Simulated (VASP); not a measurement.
# InF3 (R-3c) in VASP: single point with r2SCAN

Aim: the single point of InF3 with r2SCAN.

All numbers are computed with VASP 6.6.1; they aren't measurements. Logs are shortened: lines on timing, memory, paths and dates and some standing lists are left out, and cuts for length are marked.

### 1 Starting point

The structure is trigonal, space group R-3c (No. 167). The conventional cell has a = 5.298 Å, b = 5.298 Å, c = 14.601 Å, α = 90.00°, β = 90.00°, γ = 120.00°. Around In (site symmetry -3) lie 6 F at 2.08 Å. Around F (site symmetry 2) lie 2 In at 2.08 Å.

The cell comes from a database or a generator and needn't be the stable form of this composition.

### 2 Single point, r2SCAN

POSCAR

```
InF3
1.0
    2.6488367570      1.5293066147      4.8670944837
   -2.6488367570      1.5293066147      4.8670944837
    0.0000000000     -3.0586132294      4.8670944837
In F
2 6
Direct
    1.0000000000      1.0000000000      0.0000000000
    0.5000000000      0.5000000000      0.5000000000
    0.8828350200      0.2500000000      0.6171649800
    0.2500000000      0.6171649800      0.8828350200
    0.3828350200      0.1171649800      0.7500000000
    0.7500000000      0.3828350200      0.1171649800
    0.1171649800      0.7500000000      0.3828350200
    0.6171649800      0.8828350200      0.2500000000
```

INCAR.step1

```
PREC     = Accurate       # precision mode
ENCUT    = 520            # plane-wave cutoff, eV
ISMEAR   = 0              # smearing method
SIGMA    = 0.02           # smearing width, eV
LREAL    = F              # projectors in reciprocal space
LASPH    = T              # aspherical terms in the spheres
NELM     = 100            # most SCF steps
NBANDS   = 44             # bands
GGA      = PE             # functional
ALGO     = Normal         # electronic algorithm
EDIFF    = 1E-4           # SCF threshold, eV
LWAVE    = T              # write WAVECAR
LCHARG   = F              # write CHGCAR
```

INCAR.step2

```
PREC     = Accurate       # precision mode
ENCUT    = 520            # plane-wave cutoff, eV
EDIFF    = 1E-7           # SCF threshold, eV
ISMEAR   = 0              # smearing method
SIGMA    = 0.02           # smearing width, eV
LREAL    = F              # projectors in reciprocal space
LASPH    = T              # aspherical terms in the spheres
NELM     = 100            # most SCF steps
ALGO     = Normal         # electronic algorithm
ISIF     = 2              # what is computed and relaxed
LWAVE    = F              # write WAVECAR
LCHARG   = F              # write CHGCAR
METAGGA  = R2SCAN         # meta-GGA
LMIXTAU  = T            
NBANDS   = 44             # bands
ISTART   = 1
```

KPOINTS

```
regular mesh
0
Gamma
  6 6 6
```

Potentials or basis: VASP PAW PBE potentials, release 64 (In_d, F).

The run is started by

```console
$ cat potpaw_PBE.64/In_d/POTCAR potpaw_PBE.64/F/POTCAR > POTCAR
$ cp INCAR.step1 INCAR
$ mpirun -np 1 vasp_std > vasp.out
$ cp INCAR.step2 INCAR
$ mpirun -np 1 vasp_std > vasp.out
```

OUTCAR:

```text
PREC = Accurate
   ENCUT = 520
   EDIFF = 1E-7
   ISMEAR = 0
   LREAL = F
   LASPH = T
   NELM = 100
   ISIF = 2
   METAGGA = R2SCAN
   ISTART = 1

 ion  position               nearest neighbor table
   1  0.000  0.000  0.000-   4 2.08   6 2.08   3 2.08   7 2.08   5 2.08   8 2.08   2 3.91   2 3.91
                             2 3.91   2 3.91   2 3.91   2 3.91
   2  0.500  0.500  0.500-   3 2.08   7 2.08   6 2.08   4 2.08   5 2.08   8 2.08   1 3.91   1 3.91
                             1 3.91   1 3.91   1 3.91   1 3.91
   3  0.883  0.250  0.617-   2 2.08   1 2.08
   4  0.250  0.617  0.883-   1 2.08   2 2.08
   5  0.383  0.117  0.750-   1 2.08   2 2.08
   6  0.750  0.383  0.117-   1 2.08   2 2.08
   7  0.117  0.750  0.383-   2 2.08   1 2.08
   8  0.617  0.883  0.250-   1 2.08   2 2.08

  LATTYP: Found a trigonal (rhomboedric) cell.
 ALAT       =     5.7483670377
 COS(alpha) =     0.5753301746

  Lattice vectors:

 A1 = (   2.6488367570,   1.5293066147,   4.8670944837)
 A2 = (  -2.6488367570,   1.5293066147,   4.8670944837)
 A3 = (   0.0000000000,  -3.0586132294,   4.8670944837)

Analysis of symmetry for initial positions (statically):
=====================================================================
 Subroutine PRICEL returns:
 Original cell was already a primitive cell.

 Routine SETGRP: Setting up the symmetry group for a
 trigonal (rhombohedral) supercell.

 Subroutine GETGRP returns: Found 12 space group operations
 (whereof  6 operations were pure point group operations)
 out of a pool of 12 trial point group operations.

The static configuration has the point symmetry S_6 .
 The point group associated with its full space group is D_3d.

Analysis of symmetry for dynamics (positions and initial velocities):
=====================================================================
 Subroutine PRICEL returns:
 Original cell was already a primitive cell.

 Routine SETGRP: Setting up the symmetry group for a
 trigonal (rhombohedral) supercell.

 Subroutine GETGRP returns: Found 12 space group operations
 (whereof  6 operations were pure point group operations)
 out of a pool of 12 trial point group operations.

The dynamic configuration has the point symmetry S_6 .
 The point group associated with its full space group is D_3d.

 Subroutine INISYM returns: Found 12 space group operations
 (whereof  6 operations are pure point group operations),
 and found     1 'primitive' translations

----------------------------------------------------------------------------------------

                                     Primitive cell

  volume of cell :     118.2962

  direct lattice vectors                    reciprocal lattice vectors
     2.648836757  1.529306615  4.867094484     0.188762104  0.108981852  0.068487130
    -2.648836757  1.529306615  4.867094484    -0.188762104  0.108981852  0.068487130
     0.000000000 -3.058613229  4.867094484     0.000000000 -0.217963703  0.068487130

  length of vectors
     5.748367038  5.748367038  5.748367038     0.228470267  0.228470267  0.228470267

  position of ions in fractional coordinates (direct lattice)
     0.000000000  0.000000000  0.000000000
     0.500000000  0.500000000  0.500000000
     0.882835020  0.250000000  0.617164980
     0.250000000  0.617164980  0.882835020
     0.382835020  0.117164980  0.750000000
     0.750000000  0.382835020  0.117164980
     0.117164980  0.750000000  0.382835020
     0.617164980  0.882835020  0.250000000

  ion indices of the primitive-cell ions
   primitive index   ion index
                 1           1
                 2           2
                 3           3
                 4           4
                 5           5
                 6           6
                 7           7
                 8           8

----------------------------------------------------------------------------------------

 KPOINTS: regular mesh

Automatic generation of k-mesh.
 Grid dimensions read from file:
 generate k-points for:    6    6    6

 Generating k-lattice:

  Cartesian coordinates                     Fractional coordinates (reciprocal lattice)
     0.031460351  0.018163642  0.011414522     0.166666667 -0.000000000  0.000000000
    -0.031460351  0.018163642  0.011414522    -0.000000000  0.166666667  0.000000000
     0.000000000 -0.036327284  0.011414522     0.000000000  0.000000000  0.166666667

  Length of vectors
     0.038078378  0.038078378  0.038078378

  Shift w.r.t. Gamma in fractional coordinates (k-lattice)
     0.000000000  0.000000000  0.000000000

 Subroutine IBZKPT returns following result:
 ===========================================

 Found     32 irreducible k-points:

 Following reciprocal coordinates:
            Coordinates               Weight
  0.000000  0.000000  0.000000      1.000000
  0.166667 -0.000000  0.000000      6.000000
  0.333333  0.000000  0.000000      6.000000
  0.500000  0.000000  0.000000      3.000000
  0.166667  0.166667  0.000000      6.000000
  0.333333  0.166667  0.000000     12.000000
[... 16 lines left out ...]
  0.500000  0.500000  0.166667      6.000000
 -0.333333  0.500000  0.166667     12.000000
 [... further k-points ...]
   k-points           NKPTS =     32   k-points in BZ     NKDIM =     32   number of bands    NBANDS=     44
   number of dos      NEDOS =    301   number of ions     NIONS =      8
   total plane-waves  NPLWV = 110592
   dimension x,y,z NGX =    48 NGY =   48 NGZ =   48
   dimension x,y,z NGXF=    96 NGYF=   96 NGZF=   96
   ions per type =               2   6
   NGX,Y,Z   is equivalent  to a cutoff of  13.88, 13.88, 13.88 a.u.
   NGXF,Y,Z  is equivalent  to a cutoff of  27.76, 27.76, 27.76 a.u.
 SYSTEM =  unknown system
   PREC   = accura    normal or accurate (medium, high low for compatibility)
   ISTART =      1    job   : 0-new  1-cont  2-samecut
   ICHARG =      0    charge: 1-file 2-atom 10-const
   ISPIN  =      1    spin polarized calculation?
   LNONCOLLINEAR =      F non collinear calculations
   LSORBIT =      F    spin-orbit coupling
   LASPH  =      T    aspherical Exc in radial PAW
   ENCUT  =  520.0 eV  38.22 Ry    6.18 a.u.  10.69 10.69 10.69*2*pi/ulx,y,z
   NELM   =    100;   NELMIN=  2; NELMDL=  0     # of ELM steps
   EDIFF  = 0.1E-06   stopping-criterion for ELM
   LREAL  =      F    real-space projection
   EDIFFG = 0.1E-05   stopping-criterion for IOM
   NSW    =      0    number of steps for IOM
   IBRION =     -1    ionic relax: 0-MD 1-quasi-New 2-CG
   NFREE  =      0    steps in history (QN), initial steepest desc. (CG)
   ISIF   =      2    stress and relaxation
   ISYM   =      2    0-nonsym 1-usesym 2-fastsym
   POTIM  = 0.5000    time-step for ionic-motion
   TEBEG  =    0.0;   TEEND  =   0.0 temperature during run
   PSTRESS=    0.0 pullay stress
   NELECT =      68.0000    total number of electrons
   NUPDOWN=      -1.0000    fix difference up-down
   EMIN   =  10.00;   EMAX   =-10.00  energy-range for DOS
   EFERMI =   0.00;   METHOD = LEGACY
   ISMEAR =     0;   SIGMA  =   0.02  broadening in eV -4-tet -1-fermi 0-gaus
   EFERMI_NEDOS =   21; number of points for ismear=-14 and -15
   IALGO  =     38    algorithm
   IMIX   =      4    mixing-type and parameters
     AMIX     =   0.40;   BMIX     =  1.00
     AMIX_MAG =   1.60;   BMIX_MAG =  1.00
  volume/ion in A,a.u.               =      14.79        99.79
  Fermi-wavevector in a.u.,A,eV,Ry     =   1.361197  2.572289 25.209641  1.852856
  Thomas-Fermi vector in A             =   2.487794
   LORBIT       =      0    0 simple, 1 ext, 2 COOP (PROOUT), +10 PAW based schemes
   METAGGA = R2SCAN    functional components
   LHFCALC =     F    Hartree Fock is set to
   AEXX    =    0.0000 exact exchange contribution
   IVDW    =     0    specifies the selected vdW correction
   LEPSILON=     F    determine dielectric tensor
   LRPA    =     F    only Hartree local field effects (RPA)
 non-spin polarized calculation
 Gauss-broadening in eV      SIGMA  =   0.02
  energy-cutoff  :      520.00
  volume of cell :      118.30
 maximum number of plane-waves:      3206
 NGX is ok and might be reduce to    48
   NGX = 21   NGY = 21   NGZ = 21

 number of electron      67.9999999 magnetization

 Free energy of the ion-electron system (eV)
  ---------------------------------------------------
  ext. energy  EPLUGINS =         0.00000000
  ---------------------------------------------------
  free energy    TOTEN  =       -85.98888274 eV

  energy without entropy =      -85.98888274  energy(sigma->0) =      -85.98888274

 E-fermi :  -1.6652     XC(G=0):  -9.7110

 val. band max:       -1.7570555528   @ k =   0.5000   0.5000   0.0000
 cond. band min:       3.3626533170   @ k =   0.0000   0.0000   0.0000
 fundamental gap:      5.1197088698
 Fermi energy:        -1.6652174482

 k-point     1 :       0.0000    0.0000    0.0000
  band No.  band energies     occupation
      1     -23.1939      2.00000
      2     -22.7899      2.00000
      3     -22.7899      2.00000
      4     -22.6773      2.00000
      5     -22.6140      2.00000
      6     -22.6140      2.00000
[... 36 lines left out ...]
     43      13.2019      0.00000
     44      13.5409      0.00000

 k-point     2 :       0.1667   -0.0000    0.0000
  band No.  band energies     occupation
      1     -23.1558      2.00000
      2     -22.7838      2.00000
      3     -22.7818      2.00000
      4     -22.6865      2.00000
      5     -22.6480      2.00000
      6     -22.6289      2.00000
[... 36 lines left out ...]
     43      13.1222      0.00000
     44      13.8176      0.00000

 k-point     3 :       0.3333    0.0000    0.0000
  band No.  band energies     occupation
      1     -23.0516      2.00000
      2     -22.7869      2.00000
      3     -22.7598      2.00000
      4     -22.7352      2.00000
      5     -22.6967      2.00000
      6     -22.6664      2.00000
[... 976 lines left out ...]
     43      13.7520      0.00000
     44      14.2226      0.00000

 k-point    24 :      -0.3333    0.5000    0.1667
  band No.  band energies     occupation
      1     -22.9644      2.00000
      2     -22.8880      2.00000
      3     -22.7567      2.00000
      4     -22.7168      2.00000
      5     -22.6917      2.00000
      6     -22.6771      2.00000
[... 36 lines left out ...]
     43      13.9812      0.00000
     44      14.2114      0.00000

 [... further k-points ...]

------------------------ aborting loop because EDIFF is reached ----------------------------------------

  FORCE on cell =-STRESS in cart. coord.  units (eV):
  Direction    XX          YY          ZZ          XY          YZ          ZX
  --------------------------------------------------------------------------------------
  -------------------------------------------------------------------------------------
  Total        0.4995641      0.4995641      0.5548957      0.0000000      0.0000000     -0.0000000
  in kB        6.7659848      6.7659848      7.5153838      0.0000000      0.0000000     -0.0000000
  external PRESSURE =       7.0157845 kB  Pullay stress =       0.0000000 kB

 VOLUME and BASIS-vectors are now :
 -----------------------------------------------------------------------------
  energy-cutoff  :      520.00
  volume of cell :      118.30
      direct lattice vectors                 reciprocal lattice vectors
     2.648836757  1.529306615  4.867094484     0.188762104  0.108981852  0.068487130
    -2.648836757  1.529306615  4.867094484    -0.188762104  0.108981852  0.068487130
     0.000000000 -3.058613229  4.867094484     0.000000000 -0.217963703  0.068487130

 POSITION                                       TOTAL-FORCE (eV/Angst)
 -----------------------------------------------------------------------------------
      0.00000      0.00000      0.00000         0.000000     -0.000000      0.000000
      0.00000      0.00000      7.30064         0.000000     -0.000000      0.000000
      1.67628     -0.15522      8.51742         0.027570      0.047752      0.000000
     -0.97256     -1.37409      8.51742         0.027570     -0.047752      0.000000
      0.70372     -1.52931      6.08387         0.055139     -0.000000     -0.000000
      0.97256      1.37409      6.08387        -0.027570      0.047752      0.000000
     -1.67628      0.15522      6.08387        -0.027570     -0.047752      0.000000
     -0.70372      1.52931      8.51742        -0.055139      0.000000      0.000000
 -----------------------------------------------------------------------------------
    total drift:                               -0.000000      0.000000     -0.000000

  FREE ENERGIE OF THE ION-ELECTRON SYSTEM (eV)
  ---------------------------------------------------
  free  energy   TOTEN  =       -85.9888827384 eV

  energy  without entropy=      -85.9888827384  energy(sigma->0) =      -85.98888274
```

Wall time 10 min (1 thread of Intel Xeon 6975P-C (Granite Rapids), shared host); peak memory 0.43 GiB.

Results:

| Item | Value |
| --- | --- |
| Free energy | -85.9889 eV |
| Pressure | 0.7 GPa |
| Largest force | 0.055 eV/Å |
| Band gap on the k mesh | 5.12 eV, indirect (least direct gap 5.17 eV) |

Forces on the atoms (eV/Å):
```
In   0.000  0.000  0.000
In   0.000  0.000  0.000
F    0.028  0.048  0.000
F    0.028 -0.048  0.000
F    0.055  0.000  0.000
F   -0.028  0.048  0.000
F   -0.028 -0.048  0.000
F   -0.055  0.000  0.000
```

Levels at points of the mesh, in eV from the valence-band top:
```tsv
k point	band 31	band 32	band 33	band 34	band 35	band 36	band 37	band 38
(0.00, 0.00, 0.00)	-0.11	-0.11	-0.05	-0.05	5.12	10.90	11.77	12.82
(0.50, 0.00, 0.00)	-0.28	-0.28	-0.16	-0.16	7.79	7.79	12.22	12.22
(0.50, 0.50, 0.00)	-0.27	-0.24	-0.08	0.00	7.69	9.42	10.73	11.77
(0.50, 0.50, 0.50)	-0.18	-0.18	-0.18	-0.18	7.62	7.62	12.84	12.84
```

Caveat: the PAW data sets were made with another functional, which shifts forces and pressure a little; spin-orbit coupling is left out, which moves the levels of the heavy elements. A k mesh can miss the band edges.
